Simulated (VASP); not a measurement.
# LiSbSeS: pressure against volume, fitted and tested on a withheld row

System: LiSbSeS, 1 Sb, 1 Se, 1 S and 1 Li in the cell, space group P4/mmm. It takes the structure of a Materials Project entry for AgSbSeS (space group 123 there), with some of its atoms replaced by other elements, volume scaled by an estimate. From the study “A VASP study of LiSbSeS (PBE): structure first, properties next”.

Method: PBE; plane waves and PAW (Sb, Se, S, Li_sv); invented cell (VASP 6.6.1). Settings shared by all rows: PAW release PBE 64, 6×6×4 k-mesh, ENCUT 650 eV, ISMEAR 0, SIGMA 0.05 eV. Spin-orbit coupling is left out, and with elements this heavy it would split and shift bands near the edges, and it can change the kind of a small gap. All values are for a static lattice at zero temperature.

Each row is one run; the cell is scaled evenly and the fractional positions agree within 0.0002.

The table, with one value held back:

| volume (Å³/atom) | pressure (GPa) |
| --- | --- |
| 20.172 | 4.164 |
| 20.602 | 2.653 |
| 21.031 | 1.260 |
| 21.46 | ? |
| 21.889 | -1.100 |
| 22.318 | -2.104 |
| 22.748 | -3.005 |

Q: What pressure should the row at volume = 21.46 Å³/atom hold? Fit a suitable law to the other rows.

**Law.** The bulk modulus is B = −dP/d ln V, and it changes with volume, so the pressure is fitted as a parabola in u = ln(V/21.46). In symbols, P = c0 + c1 u + c2 u², with pressure in GPa.

**Fit.** Least squares on 6 rows gives c0 = 0.021183, c1 = -59.1991 and c2 = 125.463.

```csv
volume (Å³/atom),u,computed,fit,computed − fit
20.172,-0.061895,4.164,4.1660,-0.0020
20.602,-0.040803,2.653,2.6455,0.0075
21.031,-0.020193,1.260,1.2678,-0.0078
21.889,0.019793,-1.100,-1.1014,0.0014
22.318,0.039203,-2.104,-2.1068,0.0028
22.748,0.058286,-3.005,-3.0031,-0.0019
```

At V = 21.46, where u = 0, the slope gives B = −dP/d ln V = 59.2 GPa. The fit crosses zero pressure at u = 3.6e-4, V = 21.47 Å³/atom.

Shape and fractional positions are held, so this modulus can lie above that of a cell free to relax.

**Prediction.** At volume = 21.46 Å³/atom, u = 0, so the law predicts 0.0212 GPa. The computed value is 0.017 GPa, 0.0042 below the prediction. The row lies between fitted rows, so this is an interpolation. The miss is about equal to the rms residual of the fit, 0.0047.

Measured cost of this study's runs, whether or not they are used above (VASP, SCF, PBE, LiSbSeS, 4 atoms, k-mesh 6×6×4, cutoff 650 eV): 7 runs, 24 to 35 s each, on 2 MPI ranks of AMD EPYC 7R43 (Zen 3), shared host.

[Lines on the potential files, build, host, timing and source positions are cut from VASP's logs without a mark.]

[Logs are printed without paths, hosts, clocks, repeated set-up lines and the standing remarks that a program may print on its own settings, such as how far it seeks lower states.]

[Hosts, paths, dates, database ids (printed as entryN), source tags and the programs' standing remarks are cut or masked in the printed files.]

[A measured line is paired with the nearest computed mode of its activity, which favours agreement.]

[In band tables of VASP the shares of atoms and orbitals are scaled to a sum of 1 inside the atoms' spheres.]
